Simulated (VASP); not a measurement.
# FeSi2 (Linzhiite) (P4/mmm) in VASP: notebook, part 2 of 2

VASP 6.6.1.

## 3. Relaxation of cell and atoms, PBEsol (cell and atoms relaxed tightly for phonons)

Input file INCAR:

```
SYSTEM = FeSi2
PREC = Accurate
ENCUT = 600
EDIFF = 1E-7
ISMEAR = 1
SIGMA = 0.2
LREAL = .False.
LASPH = .True.
NELM = 80
ALGO = Normal
ISIF = 3
LWAVE = .False.
LCHARG = .False.
GGA = PS
IBRION = 2
NSW = 80
EDIFFG = -0.001
```

Input file KPOINTS:

```
regular mesh
0
Gamma
  18 18 10
  0 0 0
```

Input file POSCAR:

```
FeSi2
1.0
    2.6763336125      0.0000000000      0.0000000000
    0.0000000000      2.6763336125      0.0000000000
    0.0000000000      0.0000000000      5.1049969967
Fe Si
1 2
Direct
    0.0000000000      0.0000000000      0.0000000000
    0.5000000000      0.5000000000      0.2718173346
    0.5000000000      0.5000000000      0.7281826654
```

Potentials or basis: VASP PAW PBE potentials, release 64 (Fe, Si).

Run with:

```bash
> cat potpaw_PBE.64/Fe/POTCAR potpaw_PBE.64/Si/POTCAR > POTCAR
> mpirun -np 1 vasp_std > vasp.out
```

OUTCAR:

```text
SYSTEM = FeSi2
   PREC = Accurate
   ENCUT = 600
   EDIFF = 1E-7
   ISMEAR = 1
   LREAL = .False.
   LASPH = .True.
   NELM = 80
   ISIF = 3
   GGA = PS
   IBRION = 2
   NSW = 80
   EDIFFG = -0.001

 ion  position               nearest neighbor table
   1  0.000  0.000  0.000-   2 2.35   3 2.35   2 2.35   3 2.35   2 2.35   3 2.35   2 2.35   3 2.35

   2  0.500  0.500  0.272-   3 2.33   1 2.35   1 2.35   1 2.35   1 2.35   3 2.78
   3  0.500  0.500  0.728-   2 2.33   1 2.35   1 2.35   1 2.35   1 2.35   2 2.78

  LATTYP: Found a simple tetragonal cell.
 ALAT       =     2.6763336125
 C/A-ratio  =     1.9074591347

  Lattice vectors:

 A1 = (   2.6763336125,   0.0000000000,   0.0000000000)
 A2 = (   0.0000000000,   2.6763336125,   0.0000000000)
 A3 = (   0.0000000000,   0.0000000000,   5.1049969967)

Analysis of symmetry for initial positions (statically):
[... 231 lines left out ...]
      6       8.4833      2.00000
      7       8.4833      2.00000
      8       9.3664      2.00009
      9      14.5811      0.00000
     10      14.5811      0.00000
     11      16.5181      0.00000
     12      17.1182      0.00000
[... 603 lines left out ...]
--------------------------------------- Ionic step        9  -------------------------------------------

 number of electron      15.9999999 magnetization

 Free energy of the ion-electron system (eV)
  ---------------------------------------------------
  ext. energy  EPLUGINS =         0.00000000
  ---------------------------------------------------
  free energy    TOTEN  =       -21.95096712 eV

  energy without entropy =      -21.95165470  energy(sigma->0) =      -21.95119631

 E-fermi :  10.0317     XC(G=0): -12.1174

 val. band max:       10.0265249388   @ k =   0.5000   0.3889   0.0000
 cond. band min:      10.0492495514   @ k =   0.3889   0.3889   0.3000
 fundamental gap:      0.0227246126
 Fermi energy:        10.0317108990

 k-point     1 :       0.0000    0.0000    0.0000
  band No.  band energies     occupation
      1      -3.9918      2.00000
      2       0.8187      2.00000
      3       1.9920      2.00000
      4       6.4118      2.00000
      5       8.3473      2.00000
      6       8.5139      2.00000
      7       8.5139      2.00000
      8       9.3996      2.00007
      9      14.6335      0.00000
     10      14.6335      0.00000
     11      16.5780      0.00000
     12      17.1652      0.00000
[... 375 lines left out ...]
  FREE ENERGIE OF THE ION-ELECTRON SYSTEM (eV)
  ---------------------------------------------------
  free  energy   TOTEN  =       -21.9509671154 eV

  energy  without entropy=      -21.9516546969  energy(sigma->0) =      -21.95119631

 reached required accuracy - stopping structural energy minimisation
```

OSZICAR:

```text
N       E                     dE             d eps       ncg     rms          rms(c)
DAV:   1     0.738348156734E+02    0.73835E+02   -0.79401E+03  7936   0.151E+03
DAV:   2    -0.186467371251E+02   -0.92482E+02   -0.84816E+02  7984   0.263E+02
DAV:   3    -0.236088528674E+02   -0.49621E+01   -0.46919E+01 10484   0.680E+01
[... 58 lines left out ...]
   8 F= -.21950967E+02 E0= -.21951196E+02  d E =0.152815E-06
       N       E                     dE             d eps       ncg     rms          rms(c)
DAV:   1    -0.219509672338E+02   -0.25700E-06   -0.23301E-06  9504   0.290E-02    0.412E-03
DAV:   2    -0.219509677634E+02   -0.52962E-06   -0.37924E-06 11660   0.475E-02    0.690E-03
DAV:   3    -0.219509670957E+02    0.66771E-06   -0.19876E-06 11588   0.343E-02    0.863E-04
DAV:   4    -0.219509671154E+02   -0.19741E-07   -0.29219E-08  4116   0.220E-03
   9 F= -.21950967E+02 E0= -.21951196E+02  d E =0.235400E-07
```

CONTCAR:

```text
FeSi2
   1.00000000000000
     2.6777422966060080    0.0000000000000000   -0.0000000000000000
     0.0000000000000000    2.6777422966060080   -0.0000000000000000
    -0.0000000000000000    0.0000000000000000    5.1105018362912933
  Fe              Si
     1     2
Direct
     0.0000000000000000    0.0000000000000000    0.0000000000000000
     0.5000000000000000    0.5000000000000000    0.2719777264293973
     0.5000000000000000    0.5000000000000000    0.7280222735706028

  0.00000000E+00  0.00000000E+00  0.00000000E+00
  0.00000000E+00  0.00000000E+00  0.00000000E+00
  0.00000000E+00  0.00000000E+00  0.00000000E+00
```

It took 3.4 min on 1 thread of Intel Xeon 6975P-C (Granite Rapids), shared host; peak memory 0.33 GiB.

Results:

- Free energy: -21.9510 eV
- Relaxed volume: 12.21 Å³/atom
- Relaxed cell: a = 2.678 Å, b = 2.678 Å, c = 5.111 Å, α = 90.00°, β = 90.00°, γ = 90.00°
- Space group after relaxing (to 0.05 Å): P4/mmm (No. 123)
- Energy gained by relaxing: 0.0 meV/atom
- Ionic steps: 9
- Pressure after relaxing: 0.0 GPa
- Band gap on the k mesh: none (metal or under the smearing width)

The path:
```
step  energy change (eV)  largest force (eV/Å)  pressure (GPa)  volume (Å³)
   1              0.0000                0.0331            0.47        36.57
   2              0.0001                0.0372           -0.66        36.76
   3             -0.0001                0.0026           -0.02        36.65
   4             -0.0001                0.0034            0.00        36.65
   5             -0.0001                0.0015            0.02        36.64
   6             -0.0001                0.0010            0.04        36.64
   7             -0.0001                0.0013           -0.03        36.65
   8             -0.0001                0.0000           -0.02        36.64
   9             -0.0001                0.0004            0.00        36.64
```

Final structure:
```
Fe Si
1.0
     2.67774    0.00000    0.00000
     0.00000    2.67774    0.00000
     0.00000    0.00000    5.11050
Fe Si
1 2
Direct
  0.00000 0.00000 0.00000
  0.50000 0.50000 0.27198
  0.50000 0.50000 0.72802
```

Caveat: the PAW data sets were made with another functional, which shifts forces and pressure a little. Spin polarisation is off, so any magnetic state and its effect on volume and gap are missing.
